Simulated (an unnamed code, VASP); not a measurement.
## Si127Se (substitutional Se in Si): VASP beside the unnamed code

One calculation is typed for both programs; each brings its own data sets. How far apart do they land? The cell is taken from a series of runs on this material, whose earlier steps may have relaxed, scaled, displaced or heated it; both programs get it as it stands.

Program: the unnamed code. Level of theory: plane waves, with VASP 6.6.1 beside it; HSE06. Results are calculated unless marked as measured.

In doubt: a hybrid run on one k-point (step 3), which bears on gaps, levels and energies.

### Step 1. The starting structure

The cell holds 128 atoms: 127 Si and 1 Se. Cell: a = 15.471 Å, b = 15.471 Å, c = 15.471 Å, α = 60.0°, β = 60.0°, γ = 60.0°. It derives from Si (Si (Fd-3m)). Nearest the centre at fractional (0.438, 0.438, 0.438): Se128 at 0.02 Å, Si43 at 2.51 Å, Si50 at 2.57 Å, Si44 at 2.58 Å, Si74 at 2.59 Å, Si12 at 3.87 Å, Si36 at 3.88 Å, Si42 at 3.88 Å.

### Step 2. VASP: single point, HSE06

A single point takes one fixed geometry, so differences don't come from the geometry; what else differs is listed under the comparison.

Lines of VASP's logs that name or quote its potential files are left out.

The run reads the wave functions of an earlier VASP run, which isn't shown here.

INCAR reads:

```
SYSTEM = Si127Se
PREC = Accurate
ENCUT = 400
EDIFF = 1E-06
NELM = 100
ISMEAR = -1
SIGMA = 0.01
LREAL = Auto
ALGO = Normal
LHFCALC = .TRUE.
AEXX = 0.25
GGA = PE
HFSCREEN = 0.208
LASPH = .TRUE.
NBANDS = 346
PRECFOCK = Fast
LORBIT = 11
LWAVE = .FALSE.
LCHARG = .FALSE.
ISIF = 2
```

POSCAR reads:

```
Si127Se
1.0
    0.0000000000     10.9395664856     10.9395664856
   10.9395664856      0.0000000000     10.9395664856
   10.9395664856     10.9395664856      0.0000000000
Si Se
127 1
Direct
    0.1254121539      0.1247746103      0.1244371458
    0.1880200368      0.1873976087      0.1870676521
[... 3 atom lines left out ...]
    0.1877733740      0.1872254110      0.6874002974
[... 4 atom lines left out ...]
    0.1260146555      0.3747345910      0.3743650520
    0.1863565733      0.4383792027      0.4380641634
    0.1248117556      0.3746527083      0.6251266480
    0.1853936770      0.4377141942      0.6886004197
    0.1255118741      0.3747818001      0.8749503319
[... 2 atom lines left out ...]
    0.1878209331      0.6877219926      0.1868873985
    0.1248357679      0.6254546458      0.3743301566
    0.1854825597      0.6889471295      0.4373188629
    0.1249824940      0.6249030210      0.6244797623
    0.1877511928      0.6874321706      0.6870736201
[... 4 atom lines left out ...]
    0.1255473544      0.8753146655      0.3743950023
[... 7 atom lines left out ...]
    0.3754209714      0.1253494901      0.3743754492
    0.4390452745      0.1858384846      0.4380616693
    0.3752422120      0.1242074112      0.6251329322
    0.4383597161      0.1848371175      0.6885263884
    0.3754620323      0.1248090549      0.8749421636
[... 1 atom line left out ...]
    0.3753962244      0.3747578927      0.1249719291
    0.4390682791      0.4384011784      0.1853950379
    0.3716762058      0.3710881293      0.3706882157
    0.3690156849      0.3684627152      0.6415280934
    0.4383660660      0.4377400466      0.6882678884
    0.3754231482      0.3747869045      0.8751939519
[... 1 atom line left out ...]
    0.3752587636      0.6254736655      0.1238557344
    0.4383412509      0.6888709833      0.1845091774
    0.3692403280      0.6413175215      0.3682510357
    0.4383555734      0.6885502356      0.4373826127
    0.3752671096      0.6249991641      0.6246464174
[... 3 atom lines left out ...]
    0.3754685269      0.8752693649      0.1244793191
[... 1 atom line left out ...]
    0.3754247233      0.8755063112      0.3744051741
[... 6 atom lines left out ...]
    0.6884061744      0.1871764774      0.1867999467
    0.6261288271      0.1241604329      0.3742707186
    0.6895067089      0.1848283274      0.4373557234
    0.6255411336      0.1243604944      0.6245132130
    0.6880750354      0.1871202360      0.6871124225
[... 2 atom lines left out ...]
    0.6261101292      0.3746392918      0.1238050383
    0.6895489083      0.4377653745      0.1843690560
    0.6426217781      0.3684473938      0.3679750566
    0.6892473419      0.4377306133      0.4374069924
    0.6256182989      0.3746419583      0.6246421135
[... 3 atom lines left out ...]
    0.6255008141      0.6249514854      0.1239477371
    0.6880572177      0.6874525948      0.1867894664
    0.6256179561      0.6249914243      0.3743083505
[... 15 atom lines left out ...]
    0.8759158652      0.1248528863      0.3744540590
[... 29 atom lines left out ...]
    0.4387705540      0.4374569934      0.4374699250
```

KPOINTS reads:

```
Automatic mesh
0
Gamma
1 1 1
0 0 0
```

Potentials, in the order of the species: Si and Se (PBE family, release 64).

Run with:

```
$ export OMP_NUM_THREADS=3
$ mpirun -np 1 vasp_gam
```

Numbers of over 12 decimals in the logs are rounded to 6 here.

The log of the run:

```text
[banner, memory and clock lines left out]
running    1 mpi-ranks, on    1 nodes
[...]
Offloading initialized ...    1 GPUs detected
[...]
LDA part: xc-table for (Slater+PW92), standard interpolation
 found WAVECAR, reading the header
 POSCAR, INCAR and KPOINTS ok, starting setup
[...]
reading WAVECAR
 the WAVECAR file was read successfully
 initial charge from wavefunction
 entering main loop
       N       E                     dE             d eps       ncg     rms          rms(c)
DAV:   1    -0.789533617470E+03   -0.78953E+03   -0.25025E+01   692   0.752E+00    0.275E+01
DAV:   2    -0.789728348375E+03   -0.19473E+00   -0.61843E-01   792   0.113E+00    0.179E+01
DAV:   3    -0.789702718016E+03    0.25630E-01   -0.23314E-02   760   0.185E-01    0.106E+01
DAV:   4    -0.789690484635E+03    0.12233E-01   -0.33890E-03   750   0.788E-02    0.613E+00
[...]
DAV:   9    -0.789683982541E+03    0.44206E-04   -0.20729E-05   734   0.618E-03    0.361E-01
DAV:  10    -0.789683974569E+03    0.79727E-05   -0.68809E-06   742   0.350E-03    0.203E-01
DAV:  11    -0.789683975483E+03   -0.91472E-06   -0.21828E-06   438   0.203E-03
   1 F= -.78968398E+03 E0= -.78968398E+03  d E =-.941364E-13
```

Hardware: 1 × NVIDIA H100 80GB HBM3 (shared with other runs) with 1 MPI rank × 3 threads of AMD EPYC 7R13 (Zen 3), shared host.

Parts of OUTCAR (step 2):

```text
  FREE ENERGIE OF THE ION-ELECTRON SYSTEM (eV)
  ---------------------------------------------------
  free  energy   TOTEN  =      -789.6839754833 eV

  energy  without entropy=     -789.6839754833  energy(sigma->0) =     -789.68397548
```

The run ends at a pressure of -1.19 GPa, with forces up to 0.19 eV/Å.

### Step 3. The unnamed code: single point, HSE06

The unnamed code runs on its default PAW (the set named soft_2) files.

The same cell, functional, mesh and smearing now go to the unnamed code.

input.yaml reads:

```yaml
crystal:
  lattice:
    - [0.0, 10.93956649, 10.93956649]
    - [10.93956649, 0.0, 10.93956649]
    - [10.93956649, 10.93956649, 0.0]
  atoms:
    - { symbol: Si, position: [0.125412154, 0.12477461, 0.124437146] }
    - { symbol: Si, position: [0.188020037, 0.187397609, 0.187067652] }
[... 3 atom lines left out ...]
    - { symbol: Si, position: [0.187773374, 0.187225411, 0.687400297] }
[... 4 atom lines left out ...]
    - { symbol: Si, position: [0.126014655, 0.374734591, 0.374365052] }
    - { symbol: Si, position: [0.186356573, 0.438379203, 0.438064163] }
    - { symbol: Si, position: [0.124811756, 0.374652708, 0.625126648] }
    - { symbol: Si, position: [0.185393677, 0.437714194, 0.68860042] }
    - { symbol: Si, position: [0.125511874, 0.3747818, 0.874950332] }
[... 2 atom lines left out ...]
    - { symbol: Si, position: [0.187820933, 0.687721993, 0.186887398] }
    - { symbol: Si, position: [0.124835768, 0.625454646, 0.374330157] }
    - { symbol: Si, position: [0.18548256, 0.688947129, 0.437318863] }
    - { symbol: Si, position: [0.124982494, 0.624903021, 0.624479762] }
    - { symbol: Si, position: [0.187751193, 0.687432171, 0.68707362] }
[... 4 atom lines left out ...]
    - { symbol: Si, position: [0.125547354, 0.875314666, 0.374395002] }
[... 7 atom lines left out ...]
    - { symbol: Si, position: [0.375420971, 0.12534949, 0.374375449] }
    - { symbol: Si, position: [0.439045275, 0.185838485, 0.438061669] }
    - { symbol: Si, position: [0.375242212, 0.124207411, 0.625132932] }
    - { symbol: Si, position: [0.438359716, 0.184837117, 0.688526388] }
    - { symbol: Si, position: [0.375462032, 0.124809055, 0.874942164] }
[... 1 atom line left out ...]
    - { symbol: Si, position: [0.375396224, 0.374757893, 0.124971929] }
    - { symbol: Si, position: [0.439068279, 0.438401178, 0.185395038] }
    - { symbol: Si, position: [0.371676206, 0.371088129, 0.370688216] }
    - { symbol: Se, position: [0.438770554, 0.437456993, 0.437469925] }
    - { symbol: Si, position: [0.369015685, 0.368462715, 0.641528093] }
    - { symbol: Si, position: [0.438366066, 0.437740047, 0.688267888] }
[... 1 atom line left out ...]
    - { symbol: Si, position: [0.438335047, 0.437583469, 0.937348466] }
    - { symbol: Si, position: [0.375258764, 0.625473666, 0.123855734] }
    - { symbol: Si, position: [0.438341251, 0.688870983, 0.184509177] }
    - { symbol: Si, position: [0.369240328, 0.641317522, 0.368251036] }
    - { symbol: Si, position: [0.438355573, 0.688550236, 0.437382613] }
[... 3 atom lines left out ...]
    - { symbol: Si, position: [0.438207402, 0.687870165, 0.936612974] }
[... 1 atom line left out ...]
    - { symbol: Si, position: [0.438308805, 0.937297143, 0.187105016] }
[... 6 atom lines left out ...]
    - { symbol: Si, position: [0.625665408, 0.124693127, 0.124314788] }
    - { symbol: Si, position: [0.688406174, 0.187176477, 0.186799947] }
    - { symbol: Si, position: [0.626128827, 0.124160433, 0.374270719] }
    - { symbol: Si, position: [0.689506709, 0.184828327, 0.437355723] }
    - { symbol: Si, position: [0.625541134, 0.124360494, 0.624513213] }
[... 2 atom lines left out ...]
    - { symbol: Si, position: [0.688296698, 0.187451265, 0.936909762] }
    - { symbol: Si, position: [0.626110129, 0.374639292, 0.123805038] }
    - { symbol: Si, position: [0.689548908, 0.437765374, 0.184369056] }
    - { symbol: Si, position: [0.642621778, 0.368447394, 0.367975057] }
    - { symbol: Si, position: [0.689247342, 0.437730613, 0.437406992] }
[... 3 atom lines left out ...]
    - { symbol: Si, position: [0.68857177, 0.437553688, 0.93660939] }
    - { symbol: Si, position: [0.625500814, 0.624951485, 0.123947737] }
    - { symbol: Si, position: [0.688057218, 0.687452595, 0.186789466] }
[... 15 atom lines left out ...]
    - { symbol: Si, position: [0.937747151, 0.187638857, 0.187283979] }
[... 29 atom lines left out ...]
    - { symbol: Si, position: [0.938221755, 0.937500511, 0.937126822] }
  host:
    repeats: [4, 4, 4]
    atoms:
      - { symbol: Si, position: [0.5, 0.5, 0.5] }
      - { symbol: Si, position: [0.75, 0.75, 0.75] }
basis:
  ecutwfc: 420
  xc_grid: 2
hamiltonian:
  xc: hse06
kpoints:
  mp_grid: { grid: [1, 1, 1] }
scf:
  occupations: { method: fermi_dirac, width: 0.01 }
  max_iter: 120
output:
  forces: true
  charged_corrections:
    epsilon: 12.98
    static_epsilon: 12.98
    defect_position: [0.4375, 0.4375, 0.4375]
  eigenvalues: true
checkpoint:
  read: "../relax2.run"
  write: "../point2.run"
  compress: false
  write_wavefunctions: true
  write_every: 100000
```

Run with:

```
$ dft run input.yaml --threads 4 --pin off --max-ram 14131MiB --backend cpu --events-out ev --progress --plain --runs-dir out
```

The log of the run:

```text
Warning: checkpoint.read: hamiltonian.xc differs: saved pbe, current hse06; the SCF iterates under this deck's functional from the saved state
Engine: dft, aarch64-unknown-linux-gnu
Pseudopotentials: kind: paw
Pseudopotential: Si, paw, valence charge 4, recommended cutoff 420 eV (normal), Si.paw
Pseudopotential: Se, paw, valence charge 16, recommended cutoff 420 eV (normal), Se.paw
Functional definition: HSE06
  parameter a = 0.25
  parameter omega = 0.11/bohr
  exchange = pbe_x - a*pbe_x_sr(omega) + a*exact_x_sr(omega)
  correlation = pbe_c
Crystal: 128 atoms, lattice volume = 2618.366 Å³
Basis set: ecut = 420 eV, 51253 PW (Γ), exchange–correlation on 216×216×216 points (8 copies of the dense FFT grid, shifted against one another)
Bands: 390, of which v1, the nominal top of the filled ones, is band 262 counted from 1 (261 counted from 0)
Symmetry: 1 space group operations
Space group: P1 (ITA 1), of the structure as read, at distance tolerance 1.4e-4 Å
k-points: 1
Non-local potential: Si, projectors of the file, l = 0: 2, l = 1: 2, l = 2: 2
Non-local potential: Se, projectors of the file, l = 0: 2, l = 1: 2, l = 2: 3, l = 3: 1
PAW form: soft (Blöchl's): semilocal exchange-correlation on the pseudo side does not see the compensation charge
PAW frozen core: Si, regenerated for the run's functional, and the local potential with it (the file was generated under x = pbe(κ = 0.804, μ = 0.219515), c = pbe(β = 0.066725))
PAW frozen core: Se, regenerated for the run's functional, and the local potential with it (the file was generated under x = pbe(κ = 0.804, μ = 0.219515), c = pbe(β = 0.066725))
PAW one-centre angular grid: Si, 110 points (default); XC on 64 Gauss nodes
PAW one-centre angular grid: Se, 590 points (default); XC on 64 Gauss nodes
Initial density: read from a saved state, or passed on in memory by an earlier SCF of this step, an earlier step, the calling program or the single point that the run made first
Initial wavefunctions: pseudopotential atomic-orbital guess
Functional: x = pbe(κ = 0.804, μ = 0.219515), c = pbe(β = 0.066725), warm-up for x = pbe(κ = 0.804, μ = 0.219515) + 0.25 (exact − pbe) at short range (hse, ω = 0.207870 Å⁻¹), c = pbe(β = 0.066725); HSE06 as pw.x's `hse` composes it (authors' and Libxc's form: `xc: wpbeh`)
iter 1 solved again at ethr=1.72e-5 eV; its pass at ethr=1.00e-1 eV (dr2=8.99e-2 eV) is discarded
SCF iter   1: F=—  HF=-86204.144679 eV  |F-HF|=—  |Δ(HF+E_count)|=         —  Δρ=1.86e-3  dr2=1.10e-1  ethr=1.72e-5  ⟨swp⟩=20.0  Hψ=4257  notcnv=35  reapply=1
preconditioner: auto → none  [insulator: Δε(μ)=0.515 eV  Ē_g=7.808 eV  σ=0.010 eV  W_gap=1.00  n_scr=410 (ndim 8)  ℏωp=16.5 eV  f_vac=0.000  D(μ)=0.00/eV (n_scr^D=0)]
SCF iter   2: F=—  HF=-86204.131870 eV  |F-HF|=—  |Δ(HF+E_count)|=   1.28e-2  Δρ=8.68e-4  dr2=2.19e-2  ethr=1.72e-5  ⟨swp⟩=20.0  Hψ=1181  notcnv=3  defer=3
SCF iter   3: F=—  HF=-86204.131552 eV  |F-HF|=—  |Δ(HF+E_count)|=   3.17e-4  Δρ=3.14e-4  dr2=8.77e-3  ethr=4.17e-6  ⟨swp⟩=20.0  Hψ=1085  notcnv=1
iter 4 solved again at ethr=4.53e-8 eV; its pass at ethr=1.67e-6 eV (dr2=2.37e-4 eV) is discarded
SCF iter   4: F=—  HF=-86204.130698 eV  |F-HF|=—  |Δ(HF+E_count)|=   8.54e-4  Δρ=5.58e-5  dr2=3.38e-4  ethr=4.53e-8  ⟨swp⟩=20.0  Hψ=1716  notcnv=1
eigensolver tolerance schedule calibrated: the retry pair's looser diagonalisation under-reported the residual by θ = 0.30 (0.19/decade); ethr = c·dr2/N_el runs at the constant in force after the calibration composes with the one it found (an armed cap, an earlier calibration), c = 2.8e-2
SCF iter   5: F=-86204.130665 eV  HF=-86204.130665 eV  |F-HF|=4.45e-7  |Δ(HF+E_count)|=   3.32e-5  Δρ=1.93e-5  dr2=1.49e-5  ethr=1.79e-8  ⟨swp⟩=20.0  Hψ=882  notcnv=1
SCF 1 stopped early in 5 iterations: F = -86204.130665 eV  dr2 = 1.49e-5
  greatest PAW one-centre occupation: 1.000 electrons in one spin orbital (limit 2), on the Se atom at site 43 (counted from 0), in its partial waves of l = 2
Initial density: handed on by an earlier stage of this run
Initial wavefunctions: those handed on with the density
Functional: x = pbe(κ = 0.804, μ = 0.219515) + 0.25 (exact − pbe) at short range (hse, ω = 0.207870 Å⁻¹), c = pbe(β = 0.066725); HSE06 as pw.x's `hse` composes it (authors' and Libxc's form: `xc: wpbeh`)
Exchange kernel: α = 0.2500, screened, ω = 0.2079 Å⁻¹, Wigner–Seitz truncation, v(0) = 1021.7054 eV·Å³, q-mesh 1×1×1, nearest image of the exchange supercell L = 15.47 Å, pair-density grid 54×54×54, without the augmentation charges, whose exchange is taken in its separable form (sized by the pseudopotential files, 90×90×90 at the most), smooth part of the exchange summed in real space on grids 52×52×52 (short range) and 72×64×72 (long range)
Frozen-core exchange: fock
[...]
atom  32  Si    -0.02025051    -0.02340414    -0.02665067
  atom  33  Si     0.02213268     0.02073928     0.02310302
  atom  34  Si    -0.00311704    -0.01658509    -0.01960011
  atom  35  Si     0.02865755     0.07973658     0.03024441
  atom  36  Si    -0.02533574    -0.12351616    -0.02402473
  atom  37  Si     0.01523356     0.01581029     0.03833118
  atom  38  Si    -0.01899213    -0.01805421    -0.01572683
  atom  39  Si     0.03623946     0.03633109     0.03343867
  atom  40  Si    -0.00975060    -0.03263684    -0.01270253
  atom  41  Si     0.03006449     0.03499819     0.07099691
  atom  42  Si    -0.01138846    -0.01816884    -0.12442612
  atom  43  Si    -0.05348782    -0.05345276    -0.05155866
  atom  44  Se     0.00526736    -0.02670480    -0.01316389
  atom  45  Si     0.07080100     0.07816735     0.16366632
  atom  46  Si    -0.05529605    -0.05887374    -0.10864116
  atom  47  Si     0.01232218     0.01613274     0.04534727
  atom  48  Si    -0.01376974    -0.01727446    -0.07956209
  atom  49  Si     0.01202832     0.03714022     0.01803004
  atom  50  Si    -0.02085117    -0.00763858    -0.02582614
  atom  51  Si     0.08047021     0.15571781     0.08319517
  atom  52  Si    -0.05901875    -0.10717521    -0.05896206
  atom  53  Si    -0.00623917     0.01806037     0.01796277
  atom  54  Si     0.00147589    -0.02090129    -0.01702292
  atom  55  Si     0.01556198     0.01239639     0.03656336
[...]
atom 121  Si     0.02089959     0.01995396     0.01011604
  atom 122  Si    -0.02210901    -0.02310379    -0.01705540
  atom 123  Si     0.02770089     0.02306502     0.01274127
  atom 124  Si    -0.05661245    -0.05930124    -0.03972952
  atom 125  Si     0.03113256     0.02505425     0.03504228
  atom 126  Si    -0.01573252    -0.01466228    -0.02043628
  atom 127  Si     0.02530366     0.01958372     0.02588639
  atom 128  Si    -0.01712754    -0.01457559    -0.02097795
  max |Σ_I F_I| component: 4.02e-5 eV/Å
--- Band table (eV) ---
  k-point 0: bands = [... 258 lower, 5.6679, 5.6681, 5.6950, 6.3365, 7.0417, 7.0476, 7.0487, 7.0912, ... 124 higher]
```

Run time: 12 min. Hardware: 4 threads of Arm Neoverse V1, shared host; peak memory 8.5 GiB.

### Step 4. Side by side

Known differences besides the potentials themselves: exact exchange at q = 0 is treated differently, which shows on coarse meshes; VASP keeps PBE cores, the unnamed code makes them for the functional; the data sets hold 524 valence electrons in the unnamed code (on its default PAW (the set named soft_2) files) and 514 in VASP; the cutoff is 420 eV in the unnamed code and 400 eV in VASP (PREC = Accurate, projectors in real space); VASP takes a coarser grid for exact exchange (PRECFOCK = Fast). Total energies have different zeros and are not compared.

The two programs side by side:

```
              quantity  unnamed  VASP  difference
gap on the k mesh (eV)   0.705  0.712      -0.006
```

Forces on 7 of the 128 atoms, those with the largest forces and the largest differences (eV/Å; atoms numbered as in POSCAR):

```csv
atom,"unnamed code x, y, z","VASP x, y, z"
Si36,"-0.025, -0.124, -0.024","-0.025, -0.126, -0.024"
Si44,"0.071, 0.078, 0.164","0.075, 0.082, 0.159"
Si45,"-0.055, -0.059, -0.109","-0.055, -0.058, -0.112"
Si50,"0.080, 0.156, 0.083","0.084, 0.151, 0.087"
Si51,"-0.059, -0.107, -0.059","-0.059, -0.110, -0.058"
Si74,"0.159, 0.076, 0.071","0.154, 0.080, 0.074"
Si75,"-0.110, -0.059, -0.053","-0.113, -0.059, -0.053"
```

The forces differ by 1.0 meV/Å r.m.s., which is 2.9 % of the r.m.s. force of 0.036 eV/Å (both taken over all components). A gap on the mesh is an upper bound, since the band edges may lie between its points.

### Step 5. Summary of results

```yaml
r_m_s_force_difference_single_point_hse06: 1.0 meV/Å
```

**Reading.** The r.m.s. force difference is 1.0 meV/Å (single point, HSE06), within the 12 meV/Å picked in this series as the mark of a large difference. The data sets hold unlike numbers of valence electrons (524 in the unnamed code and 514 in VASP), so part of the differences may come from the potentials. Such differences can come from data sets, numerical settings and the points named under the comparisons, not from the functional's error against experiment.

[Lines on the potential files, build, host, timing and source positions are cut from VASP's logs without a mark.]

[Logs are printed without paths, hosts, clocks, repeated set-up lines and the standing remarks that a program may print on its own settings, such as how far it seeks lower states.]

[Hosts, paths, dates, database ids (printed as entryN), source tags and the programs' standing remarks are cut or masked in the printed files.]

[VASP runs that did not converge can be left out without a line of their own.]
